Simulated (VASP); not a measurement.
# LaPt5: cell size against the level of theory

How close do the usual functionals, with and without dispersion, come to the cell of LaPt5? The levels: PBEsol, LDA, PBE, r2SCAN and PBEsol + D3(BJ). The start is a cell from a database of measured crystal structures.

Calculated with VASP 6.6.1; PBEsol; plane waves and PAW (La, Pt), in the first sound run; inputs show where later runs differ.

### Step 1. Set-up

Before any relaxation, the start is as follows. Symmetry: P6/mmm, No. 191, hexagonal system. The conventional cell has a = 5.386 Å, b = 5.386 Å, c = 4.376 Å, α = 90.00°, β = 90.00°, γ = 120.00°. Nearest to La lie 18 Pt at 3.11 to 3.47 Å. Pt has 9 Pt at 2.68 to 3.11 Å and 3 La at 3.11 Å nearest. Pt has 8 Pt at 2.68 to 2.69 Å and 4 La at 3.47 Å nearest. Farther neighbours are not listed.

Structure file:

```xyz
6
Lattice="5.3860 0.0000 0.0000 -2.6930 4.6644 0.0000 0.0000 0.0000 4.3760" Properties=species:S:1:pos:R:3 pbc="T T T"
La    0.0000    0.0000    0.0000
Pt    0.0000    3.1096    0.0000
Pt    2.6930    1.5548    0.0000
Pt    2.6930    0.0000    2.1880
Pt    1.3465    2.3322    2.1880
Pt   -1.3465    2.3322    2.1880
```

### Step 2. Relaxation with PBEsol

Properties are meant for the cell that this level of theory prefers, so cell and atoms are relaxed first (ISIF = 3) until forces and stress are small; EDIFFG sets the threshold. PBEsol restores the gradient expansion of exchange and is tuned for the cells of solids.

INCAR reads:

```
SYSTEM = LaPt5
PREC = Accurate
ENCUT = 520
EDIFF = 1E-06
NELM = 100
ISMEAR = -1
SIGMA = 0.05
LREAL = .FALSE.
ALGO = Normal
GGA = PS
NBANDS = 37
LASPH = .TRUE.
LORBIT = 11
LWAVE = .FALSE.
LCHARG = .FALSE.
KPAR = 2
IBRION = 2
NSW = 60
ISIF = 3
EDIFFG = -0.01
```

POSCAR reads:

```
LaPt5
1.0
    5.3860000000      0.0000000000      0.0000000000
   -2.6930000000      4.6644128248      0.0000000000
    0.0000000000      0.0000000000      4.3760000000
La Pt
1 5
Direct
    0.0000000000      0.0000000000      0.0000000000
    0.3333333333      0.6666666667      0.0000000000
    0.6666666667      0.3333333333      0.0000000000
    0.5000000000      0.0000000000      0.5000000000
    0.5000000000      0.5000000000      0.5000000000
    0.0000000000      0.5000000000      0.5000000000
```

KPOINTS reads:

```
Automatic mesh
0
Gamma
5 5 5
0 0 0
```

Potentials, in the order of the species: La and Pt (PBE family, release 64).

Launch:

```bash
$ mpirun -np 2 vasp_std
```

The program printed:

```text
[banner, memory and clock lines left out]
running    2 mpi-ranks, on    1 nodes
 distrk:  each k-point on    1 cores,    2 groups
 distr:  one band on    1 cores,    1 groups

 POSCAR found type information on POSCAR LaPt
 POSCAR found :  2 types and       6 ions
|                                                                             |
|               ----> ADVICE to this user running VASP <----                  |
|                                                                             |
|     You enforced a specific xc type in the INCAR file but a different       |
|     [... a line on the potential file left out ...]
|     I HOPE YOU KNOW WHAT YOU ARE DOING!                                     |
|                                                                             |

 LDA part: xc-table for (Slater+PW92), standard interpolation
 POSCAR, INCAR and KPOINTS ok, starting setup
 FFT: planning ... GRIDC
 FFT: planning ... GRID_SOFT
 FFT: planning ... GRID
 WAVECAR not read
 entering main loop
       N       E                     dE             d eps       ncg     rms          rms(c)
DAV:   1     0.506714289460E+03    0.50671E+03   -0.26504E+04  1222   0.229E+03
DAV:   2     0.382759738096E+02   -0.46844E+03   -0.44138E+03  1272   0.430E+02
DAV:   3    -0.371806286928E+02   -0.75457E+02   -0.67970E+02  1563   0.142E+02
DAV:   4    -0.484091044222E+02   -0.11228E+02   -0.10739E+02  2027   0.468E+01
DAV:   5    -0.490276222933E+02   -0.61852E+00   -0.60849E+00  1756   0.952E+00    0.259E+01
DAV:   6    -0.452915119520E+02    0.37361E+01   -0.68627E+01  1927   0.672E+01    0.149E+01
DAV:   7    -0.450388545965E+02    0.25266E+00   -0.10986E+01  1754   0.315E+01    0.881E+00
DAV:   8    -0.446361742503E+02    0.40268E+00   -0.33593E+00  1756   0.125E+01    0.397E+00
DAV:   9    -0.446392029357E+02   -0.30287E-02   -0.81022E-01  1996   0.680E+00    0.145E+00
DAV:  10    -0.445622739611E+02    0.76929E-01   -0.24881E-01  1884   0.470E+00    0.530E-01
DAV:  11    -0.445601818414E+02    0.20921E-02   -0.26025E-02  2036   0.118E+00    0.208E-01
DAV:  12    -0.445595321011E+02    0.64974E-03   -0.94442E-03  1940   0.801E-01    0.668E-02
DAV:  13    -0.445596620697E+02   -0.12997E-03   -0.67432E-04  1821   0.107E-01    0.655E-02
DAV:  14    -0.445596043883E+02    0.57681E-04   -0.43473E-04  1844   0.156E-01    0.297E-02
DAV:  15    -0.445596159179E+02   -0.11530E-04   -0.26463E-04  1751   0.109E-01    0.823E-03
DAV:  16    -0.445596170100E+02   -0.10921E-05   -0.31981E-05  2060   0.408E-02    0.556E-03
DAV:  17    -0.445596175265E+02   -0.51651E-06   -0.10400E-05  1650   0.156E-02    0.280E-03
DAV:  18    -0.445596176866E+02   -0.16006E-06   -0.10565E-06  1002   0.719E-03
   1 F= -.44559618E+02 E0= -.44538968E+02  d E =-.445596E+02
 curvature:   0.00 expect dE= 0.000E+00 dE for cont linesearch  0.000E+00
 trial: gam= 0.00000 g(F)=  0.660E-49 g(S)=  0.400E-02 ort = 0.000E+00 (trialstep = 0.100E+01)
 search vector abs. value=  0.400E-02
 bond charge predicted
       N       E                     dE             d eps       ncg     rms          rms(c)
DAV:   1    -0.446146397746E+02   -0.55022E-01   -0.11939E+00  1379   0.726E+00    0.154E+00
DAV:   2    -0.445609369026E+02    0.53703E-01   -0.20939E-01  1578   0.305E+00    0.640E-01
DAV:   3    -0.445575352827E+02    0.34016E-02   -0.13481E-02  1754   0.103E+00    0.310E-01
DAV:   4    -0.445570628077E+02    0.47248E-03   -0.53210E-03  1727   0.557E-01    0.955E-02
DAV:   5    -0.445570612329E+02    0.15748E-05   -0.58885E-04  1971   0.164E-01    0.748E-02
DAV:   6    -0.445571079429E+02   -0.46710E-04   -0.24751E-04  1804   0.149E-01    0.347E-02
DAV:   7    -0.445571013232E+02    0.66197E-05   -0.10194E-04  1864   0.777E-02    0.753E-03
DAV:   8    -0.445571045034E+02   -0.31802E-05   -0.13965E-05  1856   0.184E-02    0.414E-03
DAV:   9    -0.445571053433E+02   -0.83987E-06   -0.29607E-06  1201   0.815E-03
   2 F= -.44557105E+02 E0= -.44536628E+02  d E =0.251234E-02
[...]
3 F= -.44560239E+02 E0= -.44539641E+02  d E =-.621566E-03
[...]
4 F= -.44560239E+02 E0= -.44539645E+02  d E =-.621310E-03
 curvature:  -0.15 expect dE=-0.180E-04 dE for cont linesearch -0.112E-06
 ZBRENT: accuracy reached
 trial: gam= 0.04391 g(F)=  0.294E-46 g(S)=  0.121E-03 ort =-0.549E-04 (trialstep = 0.864E+00)
 search vector abs. value=  0.123E-03
 bond charge predicted
       N       E                     dE             d eps       ncg     rms          rms(c)
DAV:   1    -0.445605213086E+02   -0.28220E-03   -0.15753E-02  1293   0.982E-01    0.869E-02
DAV:   2    -0.445603456352E+02    0.17567E-03   -0.49054E-04  1723   0.178E-01    0.404E-02
DAV:   3    -0.445602954460E+02    0.50189E-04   -0.12221E-04  1496   0.865E-02    0.210E-02
DAV:   4    -0.445602848975E+02    0.10548E-04   -0.44494E-05  1679   0.513E-02    0.816E-03
DAV:   5    -0.445602845507E+02    0.34686E-06   -0.28131E-06   984   0.136E-02
   5 F= -.44560285E+02 E0= -.44539800E+02  d E =-.455540E-04
 trial-energy change:   -0.000046  1 .order   -0.000046   -0.000102    0.000009
 step:   0.7926(harm=  0.7926)  dis= 0.00000  next Energy=   -44.560286 (dE=-0.468E-04)
 reached required accuracy - stopping structural energy minimisation
```

Run time: 3.7 min. Hardware: 2 MPI ranks of AMD EPYC 7R43, shared host; peak memory 0.45 GiB.

The logs omit lines about the potential files and the build; timing stands in the text.

From OUTCAR (step 2):

```text
ion  position               nearest neighbor table
   1  0.000  0.000  0.000-   2 3.11   3 3.11   3 3.11   2 3.11   3 3.11   2 3.11   4 3.47   4 3.47
                             4 3.47   4 3.47   6 3.47   6 3.47   6 3.47   5 3.47   5 3.47   6 3.47
   2  0.333  0.667  0.000-   6 2.68   6 2.68   4 2.68   4 2.68   5 2.68   5 2.68   3 3.11   1 3.11
                             3 3.11   1 3.11   1 3.11   3 3.11
   3  0.667  0.333  0.000-   6 2.68   6 2.68   4 2.68   4 2.68   5 2.68   5 2.68   2 3.11   1 3.11
                             2 3.11   1 3.11   1 3.11   2 3.11
   4  0.500  0.000  0.500-   2 2.68   3 2.68   2 2.68   3 2.68   5 2.69   6 2.69   5 2.69   6 2.69
                             1 3.47   1 3.47   1 3.47   1 3.47
   5  0.500  0.500  0.500-   2 2.68   3 2.68   2 2.68   3 2.68   6 2.69   6 2.69   4 2.69   4 2.69
                             1 3.47   1 3.47   1 3.47   1 3.47
   6  0.000  0.500  0.500-   2 2.68   3 2.68   2 2.68   3 2.68   5 2.69   5 2.69   4 2.69   4 2.69
                             1 3.47   1 3.47   1 3.47   1 3.47

  LATTYP: Found a hexagonal cell.
 ALAT       =     5.3860000000
 C/A-ratio  =     0.8124767917

 Subroutine GETGRP returns: Found 24 space group operations
 (whereof 24 operations were pure point group operations)

The static configuration has the point symmetry D_6h.

 Found     15 irreducible k-points:

   k-points           NKPTS =     15   k-points in BZ     NKDIM =     15   number of bands    NBANDS=     37

   dimension x,y,z NGX =    40 NGY =   40 NGZ =   36
   dimension x,y,z NGXF=    80 NGYF=   80 NGZF=   72

   ENCUT  =  520.0 eV  38.22 Ry    6.18 a.u.  10.01 10.01  8.14*2*pi/ulx,y,z

   NELECT =      61.0000    total number of electrons

 k-points in reciprocal lattice and weights: Automatic mesh
   0.00000000  0.00000000  0.00000000       0.008
   0.20000000  0.00000000  0.00000000       0.048
   0.40000000 -0.00000000  0.00000000       0.048
   0.20000000  0.20000000  0.00000000       0.048
   0.40000000  0.20000000  0.00000000       0.048
   0.00000000  0.00000000  0.20000000       0.016
   0.20000000  0.00000000  0.20000000       0.096
   0.40000000 -0.00000000  0.20000000       0.096
   0.20000000  0.20000000  0.20000000       0.096
[...]
0.20000000  0.20000000  0.40000000       0.096
   0.40000000  0.20000000  0.40000000       0.096

 average (electrostatic) potential at core
       1 -93.3720       2 -63.5336       3 -63.5336       4 -63.7960       5 -63.7960
       6 -63.7960

 E-fermi :  10.1062

 k-point     1 :       0.0000    0.0000    0.0000
  band No.  band energies     occupation
    ...
     23       8.4234      2.00000
     24       8.4234      2.00000
     25       8.4705      2.00000
     26       8.8403      2.00000
     27       8.8403      2.00000
     28      10.2269      0.16405
     29      10.6584      0.00003
     30      10.6584      0.00003
     31      10.8004      0.00000
     32      11.0744      0.00000
    ...

 k-point     2 :       0.2000    0.0000    0.0000
  band No.  band energies     occupation
    ...
     26       8.7302      2.00000
     27       8.7859      2.00000
     28       9.3774      2.00000
     29       9.6376      1.99983
     30       9.7793      1.99711
     31      10.6588      0.00003
     32      11.1473      0.00000
     33      11.9945      0.00000
     34      12.2080      0.00000
     35      12.4614      0.00000
    ...

 k-point     3 :       0.4000   -0.0000    0.0000
  band No.  band energies     occupation
    ...
     26       8.3954      2.00000
     27       8.5810      2.00000
     28       8.6183      2.00000
     29       8.7489      2.00000
     30       8.9820      2.00000
     31      10.3674      0.01070
     32      10.6607      0.00003
     33      12.4287      0.00000
     34      12.5048      0.00000
     35      12.6693      0.00000
    ...

  Total        0.0145049      0.0145049      0.0013379      0.0000000     -0.0000000      0.0000000
  in kB        0.2120381      0.2120381      0.0195580      0.0000000     -0.0000000      0.0000000
  external PRESSURE =       0.1478780 kB  Pullay stress =       0.0000000 kB

  energy-cutoff  :      520.00
  volume of cell :      109.60
      direct lattice vectors                 reciprocal lattice vectors
     5.377914100  0.000000000  0.000000000     0.185945700  0.107355800  0.000000000
    -2.688957050  4.657410230  0.000000000     0.000000000  0.214711599  0.000000000
     0.000000000 -0.000000000  4.375766888     0.000000000 -0.000000000  0.228531370

 POSITION                                       TOTAL-FORCE (eV/Angst)
 -----------------------------------------------------------------------------------
      5.37791      0.00000      0.00000        -0.000000      0.000000      0.000000
     -0.00000      3.10494      0.00000        -0.000000     -0.000000     -0.000000
      2.68896      1.55247      0.00000         0.000000      0.000000      0.000000
      0.00000      4.65741      2.18788        -0.000000     -0.000000      0.000000
      1.34448      2.32871      2.18788        -0.000000     -0.000000      0.000000
     -1.34448      2.32871      2.18788        -0.000000     -0.000000      0.000000
 -----------------------------------------------------------------------------------
    total drift:                               -0.000000     -0.000000     -0.000000

  FREE ENERGIE OF THE ION-ELECTRON SYSTEM (eV)
  ---------------------------------------------------
  free  energy   TOTEN  =       -44.5602845507 eV

  energy  without entropy=      -44.5193148247  energy(sigma->0) =      -44.53979969

 reached required accuracy - stopping structural energy minimisation

 total charge
# of ion       s       p       d       f       tot
--------------------------------------------------
    1        2.036   5.635   0.644   0.182   8.496
    2        0.716   0.556   8.109   0.000   9.381
    3        0.716   0.556   8.109   0.000   9.381
    4        0.710   0.616   8.044   0.000   9.370
    5        0.710   0.616   8.044   0.000   9.370
    6        0.710   0.616   8.044   0.000   9.370
--------------------------------------------------
tot          5.599   8.594  40.994   0.182  55.368

[... 3 further parts left out ...]
```

This run has no spin polarisation. Its electron count is odd, so without a moment it is a metal by construction. The k-mesh is coarse for a metal. The PAW data sets were made with PBE, which is usual practice but a small mismatch for other functionals. The run keeps the 24 symmetry operations of its start, so it cannot find a distortion of lower symmetry.

Step by step:

```csv
step,energy less that of the first step (eV),largest force (eV/Å),pressure (GPa),volume (Å³)
1,0.0000,0.0000,-0.58,109.94
2,0.0025,0.0000,1.41,108.88
3,-0.0006,0.0000,0.00,109.61
4,-0.0006,0.0000,0.03,109.60
5,-0.0007,0.0000,0.01,109.60
```

```
conventional cell, symmetrised  before  after  change
                         a (Å)   5.386  5.378  -0.2 %
                         b (Å)   5.386  5.378  -0.2 %
                         c (Å)   4.376  4.376  -0.0 %
              volume (Å³/atom)   18.32  18.27  -0.3 %
```

The relaxed structure:

```xyz
6
Lattice="5.3779 0.0000 0.0000 -2.6890 4.6574 0.0000 0.0000 0.0000 4.3758" Properties=species:S:1:pos:R:3 pbc="T T T"
La    0.0000    0.0000    0.0000
Pt    0.0000    3.1049    0.0000
Pt    2.6890    1.5525    0.0000
Pt    2.6890    0.0000    2.1879
Pt    1.3445    2.3287    2.1879
Pt   -1.3445    2.3287    2.1879
```

Numbers from this step:

```yaml
electrons: 61
bands: 37
irreducible_k_points: 15
symmetry_operations: 24
free_energy_toten: -44.56 eV
energy_at_zero_smearing: -44.54 eV
fermi_energy: 10.11 eV
pressure: 0.01479 GPa
metallic: yes
scf_cycles_over_all_ionic_steps: 43
```

It ends with forces that vanish by symmetry and a pressure of 0.01 GPa. The volume lies -0.3 % from that of the database's start, which holds the thermal and zero-point expansion of its experiment. The conventional cell has a = 5.378 and c = 4.376 Å.

[end of part 1 of 3]

[Lines on the potential files, build, host, timing and source positions are cut from VASP's logs without a mark.]

[Logs are printed without paths, hosts, clocks, repeated set-up lines and the standing remarks that a program may print on its own settings, such as how far it seeks lower states.]

[Hosts, paths, dates, database ids (printed as entryN), source tags and the programs' standing remarks are cut or masked in the printed files.]

[A measured line is paired with the nearest computed mode of its activity, which favours agreement.]

[In band tables of VASP the shares of atoms and orbitals are scaled to a sum of 1 inside the atoms' spheres.]
